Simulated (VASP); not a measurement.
# BaSiSb (P-6m2) in VASP: single point with PBE

Aim: the single point of BaSiSb with PBE.

All numbers are computed with VASP 6.6.1; they aren't measurements. Logs are shortened: lines on timing, memory, paths and dates and some standing lists are left out, and cuts for length are marked.

## Step 1: The cell of the first run

It takes space group P-6m2 (No. 187, hexagonal). The conventional cell has a = 4.381 Å, b = 4.381 Å, c = 5.269 Å, α = 90.00°, β = 90.00°, γ = 120.00°. Within 4.8 Å of Ba (site symmetry -6m2) lie 6 Sb at 3.65 Å and 6 Si at 3.65 Å and 6 Ba at 4.38 Å. Sb (site symmetry -6m2) has 3 Si at 2.53 Å within 3.3 Å. Within 3.3 Å of Si (site symmetry -6m2) lie 3 Sb at 2.53 Å.

## Step 2: Single point, PBE

Input file INCAR:

```
PREC = Accurate ; ENCUT = 520
EDIFF = 1E-6 ; ISMEAR = 0
SIGMA = 0.1 ; LREAL = F
LASPH = T ; NELM = 100
ALGO = Normal ; ISIF = 2
LWAVE = F ; LCHARG = F
GGA = PE ; NBANDS = 16
```

Input file KPOINTS:

```
Automatic mesh
0
Gamma
  6 6 4
```

Input file POSCAR:

```
BaSiSb
1.0
    4.3808431156      0.0000000000      0.0000000000
   -2.1904215578      3.7939214281      0.0000000000
    0.0000000000      0.0000000000      5.2693264718
Ba Sb Si
1 1 1
Direct
    0.0000000000      0.0000000000      0.0000000000
    0.3333333333      0.6666666667      0.5000000000
    0.6666666667      0.3333333333      0.5000000000
```

Potentials or basis: VASP PAW PBE potentials, release 64 (Ba_sv, Sb, Si).

Command:

```sh
$ cat potpaw_PBE.64/Ba_sv/POTCAR potpaw_PBE.64/Sb/POTCAR potpaw_PBE.64/Si/POTCAR > POTCAR
$ mpirun -np 1 vasp_std > vasp.out
```

OUTCAR:

```text
PREC = Accurate
   ENCUT = 520
   EDIFF = 1E-6
   ISMEAR = 0
   LREAL = F
   LASPH = T
   NELM = 100
   ISIF = 2
   GGA = PE

 ion  position               nearest neighbor table
   1  0.000  0.000  0.000-   2 3.65   3 3.65   2 3.65   3 3.65   2 3.65   2 3.65   3 3.65   3 3.65
                             3 3.65   3 3.65   2 3.65   2 3.65
   2  0.333  0.667  0.500-   3 2.53   3 2.53   3 2.53   1 3.65   1 3.65   1 3.65   1 3.65   1 3.65
                             1 3.65
   3  0.667  0.333  0.500-   2 2.53   2 2.53   2 2.53   1 3.65   1 3.65   1 3.65   1 3.65   1 3.65
                             1 3.65

  LATTYP: Found a hexagonal cell.
 ALAT       =     4.3808431156
 C/A-ratio  =     1.2028110418

  Lattice vectors:

 A1 = (   4.3808431156,   0.0000000000,   0.0000000000)
 A2 = (  -2.1904215578,   3.7939214281,   0.0000000000)
 A3 = (   0.0000000000,   0.0000000000,   5.2693264718)

Analysis of symmetry for initial positions (statically):
=====================================================================
 Subroutine PRICEL returns:
 Original cell was already a primitive cell.

 Routine SETGRP: Setting up the symmetry group for a
 hexagonal supercell.

 Subroutine GETGRP returns: Found 12 space group operations
 (whereof 12 operations were pure point group operations)
 out of a pool of 24 trial point group operations.

The static configuration has the point symmetry D_3h.

Analysis of symmetry for dynamics (positions and initial velocities):
=====================================================================
 Subroutine PRICEL returns:
 Original cell was already a primitive cell.

 Routine SETGRP: Setting up the symmetry group for a
 hexagonal supercell.

 Subroutine GETGRP returns: Found 12 space group operations
 (whereof 12 operations were pure point group operations)
 out of a pool of 24 trial point group operations.

The dynamic configuration has the point symmetry D_3h.

 Subroutine INISYM returns: Found 12 space group operations
 (whereof 12 operations are pure point group operations),
 and found     1 'primitive' translations

----------------------------------------------------------------------------------------

                                     Primitive cell

  volume of cell :      87.5792

  direct lattice vectors                    reciprocal lattice vectors
     4.380843116  0.000000000  0.000000000     0.228266563  0.131789761  0.000000000
    -2.190421558  3.793921428  0.000000000     0.000000000  0.263579523  0.000000000
     0.000000000  0.000000000  5.269326472     0.000000000  0.000000000  0.189777575

  length of vectors
     4.380843116  4.380843116  5.269326472     0.263579523  0.263579523  0.189777575

  position of ions in fractional coordinates (direct lattice)
     0.000000000  0.000000000  0.000000000
     0.333333333  0.666666667  0.500000000
     0.666666667  0.333333333  0.500000000

  ion indices of the primitive-cell ions
   primitive index   ion index
                 1           1
                 2           2
                 3           3

----------------------------------------------------------------------------------------

 KPOINTS: Automatic mesh

Automatic generation of k-mesh.
 Grid dimensions read from file:
 generate k-points for:    6    6    4

 Generating k-lattice:

  Cartesian coordinates                     Fractional coordinates (reciprocal lattice)
     0.038044427  0.021964960  0.000000000     0.166666667 -0.000000000  0.000000000
     0.000000000  0.043929920  0.000000000     0.000000000  0.166666667  0.000000000
     0.000000000  0.000000000  0.047444394     0.000000000  0.000000000  0.250000000

  Length of vectors
     0.043929920  0.043929920  0.047444394

  Shift w.r.t. Gamma in fractional coordinates (k-lattice)
     0.000000000  0.000000000  0.000000000

 Subroutine IBZKPT returns following result:
 ===========================================

 Found     21 irreducible k-points:

 Following reciprocal coordinates:
            Coordinates               Weight
  0.000000  0.000000  0.000000      1.000000
  0.166667  0.000000  0.000000      6.000000
  0.333333 -0.000000  0.000000      6.000000
  0.500000  0.000000  0.000000      3.000000
  0.166667  0.166667  0.000000      6.000000
  0.333333  0.166667  0.000000     12.000000
[... 13 lines left out ...]
  0.333333  0.166667  0.500000     12.000000
  0.333333  0.333333  0.500000      2.000000
   k-points           NKPTS =     21   k-points in BZ     NKDIM =     21   number of bands    NBANDS=     16
   number of dos      NEDOS =    301   number of ions     NIONS =      3
   total plane-waves  NPLWV =  51840
   dimension x,y,z NGX =    36 NGY =   36 NGZ =   40
   dimension x,y,z NGXF=    72 NGYF=   72 NGZF=   80
   ions per type =               1   1   1
   NGX,Y,Z   is equivalent  to a cutoff of  13.66, 13.66, 12.62 a.u.
   NGXF,Y,Z  is equivalent  to a cutoff of  27.32, 27.32, 25.24 a.u.
 SYSTEM =  unknown system
   PREC   = accura    normal or accurate (medium, high low for compatibility)
   ISTART =      0    job   : 0-new  1-cont  2-samecut
   ICHARG =      2    charge: 1-file 2-atom 10-const
   ISPIN  =      1    spin polarized calculation?
   LNONCOLLINEAR =      F non collinear calculations
   LSORBIT =      F    spin-orbit coupling
   LASPH  =      T    aspherical Exc in radial PAW
   ENCUT  =  520.0 eV  38.22 Ry    6.18 a.u.   8.15  8.15  9.80*2*pi/ulx,y,z
   NELM   =    100;   NELMIN=  2; NELMDL= -5     # of ELM steps
   EDIFF  = 0.1E-05   stopping-criterion for ELM
   LREAL  =      F    real-space projection
   EDIFFG = 0.1E-04   stopping-criterion for IOM
   NSW    =      0    number of steps for IOM
   IBRION =     -1    ionic relax: 0-MD 1-quasi-New 2-CG
   NFREE  =      0    steps in history (QN), initial steepest desc. (CG)
   ISIF   =      2    stress and relaxation
   ISYM   =      2    0-nonsym 1-usesym 2-fastsym
   POTIM  = 0.5000    time-step for ionic-motion
   TEBEG  =    0.0;   TEEND  =   0.0 temperature during run
   PSTRESS=    0.0 pullay stress
   NELECT =      19.0000    total number of electrons
   NUPDOWN=      -1.0000    fix difference up-down
   EMIN   =  10.00;   EMAX   =-10.00  energy-range for DOS
   EFERMI =   0.00;   METHOD = LEGACY
   ISMEAR =     0;   SIGMA  =   0.10  broadening in eV -4-tet -1-fermi 0-gaus
   EFERMI_NEDOS =   21; number of points for ismear=-14 and -15
   IALGO  =     38    algorithm
   IMIX   =      4    mixing-type and parameters
     AMIX     =   0.40;   BMIX     =  1.00
     AMIX_MAG =   1.60;   BMIX_MAG =  1.00
  volume/ion in A,a.u.               =      29.19       197.00
  Fermi-wavevector in a.u.,A,eV,Ry     =   0.983692  1.858908 13.165667  0.967649
  Thomas-Fermi vector in A             =   2.114869
   LORBIT       =      0    0 simple, 1 ext, 2 COOP (PROOUT), +10 PAW based schemes
   GGA     = PE    functional components
   LHFCALC =     F    Hartree Fock is set to
   AEXX    =    0.0000 exact exchange contribution
   IVDW    =     0    specifies the selected vdW correction
   LEPSILON=     F    determine dielectric tensor
   LRPA    =     F    only Hartree local field effects (RPA)
 non-spin polarized calculation
 Gauss-broadening in eV      SIGMA  =   0.10
  energy-cutoff  :      520.00
  volume of cell :       87.58
 maximum number of plane-waves:      2384
 NGX is ok and might be reduce to    36
   NGX = 17   NGY = 17   NGZ = 19

 number of electron      19.0000000 magnetization

 Free energy of the ion-electron system (eV)
  ---------------------------------------------------
  ext. energy  EPLUGINS =         0.00000000
  ---------------------------------------------------
  free energy    TOTEN  =       -12.06237177 eV

  energy without entropy =      -12.04921359  energy(sigma->0) =      -12.05579268

 E-fermi :   5.8466     XC(G=0):  -9.3849

 val. band max:        5.8285654418   @ k =   0.3333   0.1667   0.2500
 cond. band min:       5.8740248650   @ k =   0.1667   0.1667   0.0000
 fundamental gap:      0.0454594233
 Fermi energy:         5.8465565221

 k-point     1 :       0.0000    0.0000    0.0000
  band No.  band energies     occupation
      1     -22.5127      2.00000
      2      -7.8629      2.00000
      3      -7.5531      2.00000
      4      -7.5531      2.00000
      5      -6.4180      2.00000
      6       2.6239      2.00000
[... 8 lines left out ...]
     15       8.9505      0.00000
     16       8.9914      0.00000

 k-point     2 :       0.1667    0.0000    0.0000
  band No.  band energies     occupation
      1     -22.5031      2.00000
      2      -7.8319      2.00000
      3      -7.7487      2.00000
      4      -7.5830      2.00000
      5      -6.0724      2.00000
      6       0.4212      2.00000
[... 8 lines left out ...]
     15       8.6575      0.00000
     16       9.3599      0.00000

 k-point     3 :       0.3333   -0.0000    0.0000
  band No.  band energies     occupation
      1     -22.4838      2.00000
      2      -8.0393      2.00000
      3      -7.7688      2.00000
      4      -7.6416      2.00000
      5      -5.2779      2.00000
      6      -1.6198      2.00000
[... 8 lines left out ...]
     15       9.2043      0.00000
     16      10.7878      0.00000

 k-point     4 :       0.5000    0.0000    0.0000
  band No.  band energies     occupation
      1     -22.4741      2.00000
      2      -8.1615      2.00000
      3      -7.7366      2.00000
      4      -7.6704      2.00000
      5      -4.6049      2.00000
      6      -2.7190      2.00000
[... 8 lines left out ...]
     15      10.4124      0.00000
     16      12.2846      0.00000
[... 267 lines left out ...]
 k-point    19 :       0.1667    0.1667    0.5000
  band No.  band energies     occupation
      1     -22.4859      2.00000
      2      -8.0890      2.00000
      3      -7.8367      2.00000
      4      -7.6374      2.00000
      5      -5.2496      2.00000
      6      -1.0305      2.00000
[... 8 lines left out ...]
     15       9.7129      0.00000
     16      10.5478      0.00000

 k-point    20 :       0.3333    0.1667    0.5000
  band No.  band energies     occupation
      1     -22.4716      2.00000
      2      -7.9736      2.00000
      3      -7.8950      2.00000
      4      -7.7197      2.00000
      5      -4.8691      2.00000
      6      -2.4167      2.00000
[... 8 lines left out ...]
     15      10.1790      0.00000
     16      10.3342      0.00000

 k-point    21 :       0.3333    0.3333    0.5000
  band No.  band energies     occupation
      1     -22.4669      2.00000
      2      -7.8955      2.00000
      3      -7.8754      2.00000
      4      -7.8368      2.00000
      5      -4.5492      2.00000
      6      -3.0148      2.00000
[... 8 lines left out ...]
     15       9.8569      0.00000
     16      10.0097      0.00000

------------------------ aborting loop because EDIFF is reached ----------------------------------------

  FORCE on cell =-STRESS in cart. coord.  units (eV):
  Direction    XX          YY          ZZ          XY          YZ          ZX
  --------------------------------------------------------------------------------------
  -------------------------------------------------------------------------------------
  Total        6.0814075      6.0814075     -1.2444460      0.0000000      0.0000000     -0.0000000
  in kB      111.2534648    111.2534648    -22.7659352      0.0000000      0.0000000     -0.0000000
  external PRESSURE =      66.5803315 kB  Pullay stress =       0.0000000 kB

 VOLUME and BASIS-vectors are now :
 -----------------------------------------------------------------------------
  energy-cutoff  :      520.00
  volume of cell :       87.58
      direct lattice vectors                 reciprocal lattice vectors
     4.380843116  0.000000000  0.000000000     0.228266563  0.131789761  0.000000000
    -2.190421558  3.793921428  0.000000000     0.000000000  0.263579523  0.000000000
     0.000000000  0.000000000  5.269326472     0.000000000  0.000000000  0.189777575

 POSITION                                       TOTAL-FORCE (eV/Angst)
 -----------------------------------------------------------------------------------
      0.00000      0.00000      0.00000        -0.000000      0.000000      0.000000
     -0.00000      2.52928      2.63466        -0.000000      0.000000      0.000000
      2.19042      1.26464      2.63466         0.000000     -0.000000      0.000000
 -----------------------------------------------------------------------------------
    total drift:                               -0.000000      0.000000     -0.000000

  FREE ENERGIE OF THE ION-ELECTRON SYSTEM (eV)
  ---------------------------------------------------
  free  energy   TOTEN  =       -12.0623717708 eV

  energy  without entropy=      -12.0492135899  energy(sigma->0) =      -12.05579268
```

Run time: 15 s. Hardware: 1 thread of AMD EPYC 9R45 (Zen 5), shared host; peak memory 0.2 GiB.

What came out:

- Free energy: -12.0624 eV
- Pressure: 6.7 GPa
- Band gap on the k mesh: zero (an odd number of electrons rules out a gap without spin polarisation)

Levels at points of the mesh, in eV from the Fermi level:
```tsv
k point	band 7	band 8	band 9	band 10	band 11	band 12
(0.00, 0.00, 0.00)	-3.22	-3.20	-2.82	-0.86	1.11	1.11
(0.50, 0.00, 0.00)	-4.15	-3.17	-1.95	-0.39	1.05	2.07
(0.00, 0.00, 0.50)	-3.06	-3.06	-2.68	0.07	0.07	1.35
(0.50, 0.00, 0.50)	-4.47	-2.67	-1.97	-0.95	2.38	2.96
```

Caveat: the stress differs along the axes, from -2 to 11 GPa; spin-orbit coupling is left out, which moves the levels of the heavy elements; an odd number of electrons without spin polarisation forces a metal; a magnetic or distorted state may lie lower.

The gap in the log of VASP goes by the Fermi energy; the results here count the filled bands.